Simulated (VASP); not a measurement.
# ScHg (Pm-3m) in VASP: relaxation of cell and atoms with LDA

Aim: the relaxation of cell and atoms of ScHg with LDA.

All numbers are computed with VASP 6.6.1; they aren't measurements. Logs are shortened: lines on timing, memory, paths and dates and some standing lists are left out, and cuts for length are marked.

## Step 1: The cell of the first run

It takes space group Pm-3m (No. 221, cubic). Conventional cell: a = 3.480 Å, b = 3.480 Å, c = 3.480 Å, α = 90.00°, β = 90.00°, γ = 90.00°. Sc (site symmetry m-3m) has 8 Hg at 3.01 Å and 6 Sc at 3.48 Å within 4.0 Å. Hg (site symmetry m-3m) has 8 Sc at 3.01 Å and 6 Hg at 3.48 Å within 4.0 Å.

## Step 2: Relaxation of cell and atoms, LDA

Contents of INCAR:

```
  PREC = Accurate
  ENCUT = 550
  EDIFF = 1E-7
  ISMEAR = -1
  SIGMA = 0.1
  LREAL = False
  LASPH = True
  NELM = 120
  ALGO = Normal
  ISIF = 3
  LWAVE = False
  LCHARG = False
  IBRION = 2
  NSW = 60
  EDIFFG = -0.01
  GGA_COMPAT = False
  NELMIN = 4
```

Contents of KPOINTS:

```
Automatic mesh
0
Gamma
  4 4 4
  0.5 0.5 0.5
```

Contents of POSCAR:

```
ScHg
1.0
    3.4800000000      0.0000000000      0.0000000000
    0.0000000000      3.4800000000      0.0000000000
    0.0000000000      0.0000000000      3.4800000000
Sc Hg
1 1
Direct
    0.5000000000      0.5000000000      0.5000000000
    0.0000000000      0.0000000000      0.0000000000
```

Potentials or basis: VASP PAW LDA potentials, release 64 (Sc_sv, Hg_sv_GW).

Launch:

```bash
$ cat potpaw_LDA.64/Sc_sv/POTCAR potpaw_LDA.64/Hg_sv_GW/POTCAR > POTCAR
$ mpirun -np 1 vasp_std > vasp.out
```

OUTCAR:

```text
PREC = Accurate
   ENCUT = 550
   EDIFF = 1E-7
   ISMEAR = -1
   LREAL = False
   LASPH = True
   NELM = 120
   ISIF = 3
   IBRION = 2
   NSW = 60
   EDIFFG = -0.01
   NELMIN = 4

 ion  position               nearest neighbor table
   1  0.500  0.500  0.500-   2 3.01   2 3.01   2 3.01   2 3.01   2 3.01   2 3.01   2 3.01   2 3.01

   2  0.000  0.000  0.000-   1 3.01   1 3.01   1 3.01   1 3.01   1 3.01   1 3.01   1 3.01   1 3.01

  LATTYP: Found a simple cubic cell.
 ALAT       =     3.4800000000

  Lattice vectors:

 A1 = (   3.4800000000,   0.0000000000,   0.0000000000)
 A2 = (   0.0000000000,   3.4800000000,   0.0000000000)
 A3 = (   0.0000000000,   0.0000000000,   3.4800000000)

Analysis of symmetry for initial positions (statically):
=====================================================================
 Subroutine PRICEL returns:
 Original cell was already a primitive cell.

 Routine SETGRP: Setting up the symmetry group for a
 simple cubic supercell.

 Subroutine GETGRP returns: Found 48 space group operations
 (whereof 48 operations were pure point group operations)
 out of a pool of 48 trial point group operations.

The static configuration has the point symmetry O_h .

Analysis of symmetry for dynamics (positions and initial velocities):
=====================================================================
 Subroutine PRICEL returns:
 Original cell was already a primitive cell.

 Routine SETGRP: Setting up the symmetry group for a
 simple cubic supercell.

 Subroutine GETGRP returns: Found 48 space group operations
 (whereof 48 operations were pure point group operations)
 out of a pool of 48 trial point group operations.

The dynamic configuration has the point symmetry O_h .

 Subroutine INISYM returns: Found 48 space group operations
 (whereof 48 operations are pure point group operations),
 and found     1 'primitive' translations

----------------------------------------------------------------------------------------

                                     Primitive cell

  volume of cell :      42.1442

  direct lattice vectors                    reciprocal lattice vectors
     3.480000000  0.000000000  0.000000000     0.287356322  0.000000000  0.000000000
     0.000000000  3.480000000  0.000000000     0.000000000  0.287356322  0.000000000
     0.000000000  0.000000000  3.480000000     0.000000000  0.000000000  0.287356322

  length of vectors
     3.480000000  3.480000000  3.480000000     0.287356322  0.287356322  0.287356322

  position of ions in fractional coordinates (direct lattice)
     0.500000000  0.500000000  0.500000000
     0.000000000  0.000000000  0.000000000

  ion indices of the primitive-cell ions
   primitive index   ion index
                 1           1
                 2           2

----------------------------------------------------------------------------------------

 KPOINTS: Automatic mesh

Automatic generation of k-mesh.
 Grid dimensions read from file:
 generate k-points for:    4    4    4

 Generating k-lattice:

  Cartesian coordinates                     Fractional coordinates (reciprocal lattice)
     0.071839080  0.000000000  0.000000000     0.250000000  0.000000000  0.000000000
     0.000000000  0.071839080  0.000000000     0.000000000  0.250000000  0.000000000
     0.000000000  0.000000000  0.071839080     0.000000000  0.000000000  0.250000000

  Length of vectors
     0.071839080  0.071839080  0.071839080

  Shift w.r.t. Gamma in fractional coordinates (k-lattice)
     0.500000000  0.500000000  0.500000000

 Subroutine IBZKPT returns following result:
 ===========================================

 Found      4 irreducible k-points:

 Following reciprocal coordinates:
            Coordinates               Weight
  0.125000  0.125000  0.125000      8.000000
  0.375000  0.125000  0.125000     24.000000
  0.375000  0.375000  0.125000     24.000000
  0.375000  0.375000  0.375000      8.000000
   k-points           NKPTS =      4   k-points in BZ     NKDIM =      4   number of bands    NBANDS=     19
   number of dos      NEDOS =    301   number of ions     NIONS =      2
   total plane-waves  NPLWV =  21952
   dimension x,y,z NGX =    28 NGY =   28 NGZ =   28
   dimension x,y,z NGXF=    56 NGYF=   56 NGZF=   56
   ions per type =               1   1
   NGX,Y,Z   is equivalent  to a cutoff of  13.38, 13.38, 13.38 a.u.
   NGXF,Y,Z  is equivalent  to a cutoff of  26.75, 26.75, 26.75 a.u.
 SYSTEM =  unknown system
   PREC   = accura    normal or accurate (medium, high low for compatibility)
   ISTART =      0    job   : 0-new  1-cont  2-samecut
   ICHARG =      2    charge: 1-file 2-atom 10-const
   ISPIN  =      1    spin polarized calculation?
   LNONCOLLINEAR =      F non collinear calculations
   LSORBIT =      F    spin-orbit coupling
   LASPH  =      T    aspherical Exc in radial PAW
   ENCUT  =  550.0 eV  40.42 Ry    6.36 a.u.   6.65  6.65  6.65*2*pi/ulx,y,z
   NELM   =    120;   NELMIN=  4; NELMDL= -5     # of ELM steps
   EDIFF  = 0.1E-06   stopping-criterion for ELM
   LREAL  =      F    real-space projection
   EDIFFG = -.1E-01   stopping-criterion for IOM
   NSW    =     60    number of steps for IOM
   IBRION =      2    ionic relax: 0-MD 1-quasi-New 2-CG
   NFREE  =      1    steps in history (QN), initial steepest desc. (CG)
   ISIF   =      3    stress and relaxation
   ISYM   =      2    0-nonsym 1-usesym 2-fastsym
   POTIM  = 0.5000    time-step for ionic-motion
   TEBEG  =    0.0;   TEEND  =   0.0 temperature during run
   PSTRESS=    0.0 pullay stress
   NELECT =      31.0000    total number of electrons
   NUPDOWN=      -1.0000    fix difference up-down
   EMIN   =  10.00;   EMAX   =-10.00  energy-range for DOS
   EFERMI =   0.00;   METHOD = LEGACY
   ISMEAR =    -1;   SIGMA  =   0.10  broadening in eV -4-tet -1-fermi 0-gaus
   EFERMI_NEDOS =   21; number of points for ismear=-14 and -15
   IALGO  =     38    algorithm
   IMIX   =      4    mixing-type and parameters
     AMIX     =   0.40;   BMIX     =  1.00
     AMIX_MAG =   1.60;   BMIX_MAG =  1.00
  volume/ion in A,a.u.               =      21.07       142.20
  Fermi-wavevector in a.u.,A,eV,Ry     =   1.477802  2.792640 29.713733  2.183898
  Thomas-Fermi vector in A             =   2.592161
   LORBIT       =      0    0 simple, 1 ext, 2 COOP (PROOUT), +10 PAW based schemes
   GGA     = CA    functional components
   LHFCALC =     F    Hartree Fock is set to
   AEXX    =    0.0000 exact exchange contribution
   IVDW    =     0    specifies the selected vdW correction
   LEPSILON=     F    determine dielectric tensor
   LRPA    =     F    only Hartree local field effects (RPA)
 conjugate gradient relaxation of ions
 non-spin polarized calculation
  energy-cutoff  :      550.00
  volume of cell :       42.14
 maximum number of plane-waves:      1240
 NGX is ok and might be reduce to    28
   NGX = 13   NGY = 13   NGZ = 13

--------------------------------------- Ionic step        1  -------------------------------------------

 number of electron      31.0000008 magnetization

 Free energy of the ion-electron system (eV)
  ---------------------------------------------------
  ext. energy  EPLUGINS =         0.00000000
  ---------------------------------------------------
  free energy    TOTEN  =        -8.97467018 eV

  energy without entropy =       -8.91107840  energy(sigma->0) =       -8.94287429

------------------------ aborting loop because EDIFF is reached ----------------------------------------

  FORCE on cell =-STRESS in cart. coord.  units (eV):
  Direction    XX          YY          ZZ          XY          YZ          ZX
  --------------------------------------------------------------------------------------
  -------------------------------------------------------------------------------------
  Total       -1.1021164     -1.1021164     -1.1021164     -0.0000000     -0.0000000      0.0000000
  in kB      -41.8986783    -41.8986783    -41.8986783     -0.0000000     -0.0000000      0.0000000
  external PRESSURE =     -41.8986783 kB  Pullay stress =       0.0000000 kB

 VOLUME and BASIS-vectors are now :
 -----------------------------------------------------------------------------
  energy-cutoff  :      550.00
  volume of cell :       42.14
      direct lattice vectors                 reciprocal lattice vectors
     3.480000000  0.000000000  0.000000000     0.287356322  0.000000000  0.000000000
     0.000000000  3.480000000  0.000000000     0.000000000  0.287356322  0.000000000
     0.000000000  0.000000000  3.480000000     0.000000000  0.000000000  0.287356322
[... 37 lines left out ...]
 POSITION                                       TOTAL-FORCE (eV/Angst)
 -----------------------------------------------------------------------------------
      1.69374      1.69374      1.69374        -0.000000     -0.000000      0.000000
      0.00000      0.00000      0.00000         0.000000      0.000000      0.000000
 -----------------------------------------------------------------------------------
    total drift:                               -0.000000      0.000000      0.000000

  FREE ENERGIE OF THE ION-ELECTRON SYSTEM (eV)
  ---------------------------------------------------
  free  energy   TOTEN  =        -8.9843972108 eV

  energy  without entropy=       -8.9213850760  energy(sigma->0) =       -8.95289114

--------------------------------------- Ionic step        3  -------------------------------------------

 number of electron      31.0000007 magnetization

 Free energy of the ion-electron system (eV)
  ---------------------------------------------------
  ext. energy  EPLUGINS =         0.00000000
  ---------------------------------------------------
  free energy    TOTEN  =        -9.00035516 eV

  energy without entropy =       -8.93696262  energy(sigma->0) =       -8.96865889

 E-fermi :   6.5994     XC(G=0): -11.8574

 val. band max:        5.7757739557   @ k =   0.3750   0.3750   0.1250
 cond. band min:       6.7335501524   @ k =   0.3750   0.1250   0.1250
 fundamental gap:      0.9577761967
 Fermi energy:         6.5994016003

 k-point     1 :       0.1250    0.1250    0.1250
  band No.  band energies     occupation
      1    -108.6863      2.00000
      2     -57.2675      2.00000
      3     -57.2673      2.00000
      4     -57.2673      2.00000
      5     -42.8432      2.00000
      6     -21.7828      2.00000
[... 11 lines left out ...]
     18       8.5524      0.00000
     19       8.5524      0.00000
[... 86 lines left out ...]
 POSITION                                       TOTAL-FORCE (eV/Angst)
 -----------------------------------------------------------------------------------
      1.71373      1.71373      1.71373        -0.000000     -0.000000      0.000000
      0.00000      0.00000      0.00000         0.000000      0.000000      0.000000
 -----------------------------------------------------------------------------------
    total drift:                               -0.000000      0.000000      0.000000

  FREE ENERGIE OF THE ION-ELECTRON SYSTEM (eV)
  ---------------------------------------------------
  free  energy   TOTEN  =        -9.0003551598 eV

  energy  without entropy=       -8.9369626208  energy(sigma->0) =       -8.96865889

 reached required accuracy - stopping structural energy minimisation
```

It took 18 s on 1 thread of Intel Xeon Platinum 8488C (Sapphire Rapids), shared host; peak memory 0.14 GiB.

What came out:

- Free energy: -9.0004 eV
- Relaxed volume: 20.13 Å³/atom
- Relaxed cell: a = 3.427 Å, b = 3.427 Å, c = 3.427 Å, α = 90.00°, β = 90.00°, γ = 90.00°
- Space group after relaxing (to 0.1 Å): Pm-3m (No. 221)
- Energy gained by relaxing: 12.8 meV/atom
- Ionic steps: 3
- Pressure after relaxing: 0.0 GPa
- Band gap on the k mesh: zero (an odd number of electrons rules out a gap without spin polarisation)

Step by step:
```tsv
step	energy change (eV)	largest force (eV/Å)	pressure (GPa)	volume (Å³)
1	0.0000	0.0000	-4.19	42.14
2	-0.0097	0.0000	3.82	38.87
3	-0.0257	0.0000	-0.01	40.26
```

Final structure:
```
Sc Hg
1.0
     3.42745    0.00000    0.00000
     0.00000    3.42745    0.00000
     0.00000    0.00000    3.42745
Sc Hg
1 1
Direct
  0.50000 0.50000 0.50000
  0.00000 0.00000 0.00000
```

Caveat: the k points lie up to 0.46 Å⁻¹ apart in the final cell, too coarse for converged energies and pressures of a metal; spin-orbit coupling is left out, which moves the levels of the heavy elements. LDA usually gives volumes a few per cent too small.

The gap in the log of VASP goes by the Fermi energy; the results here count the filled bands.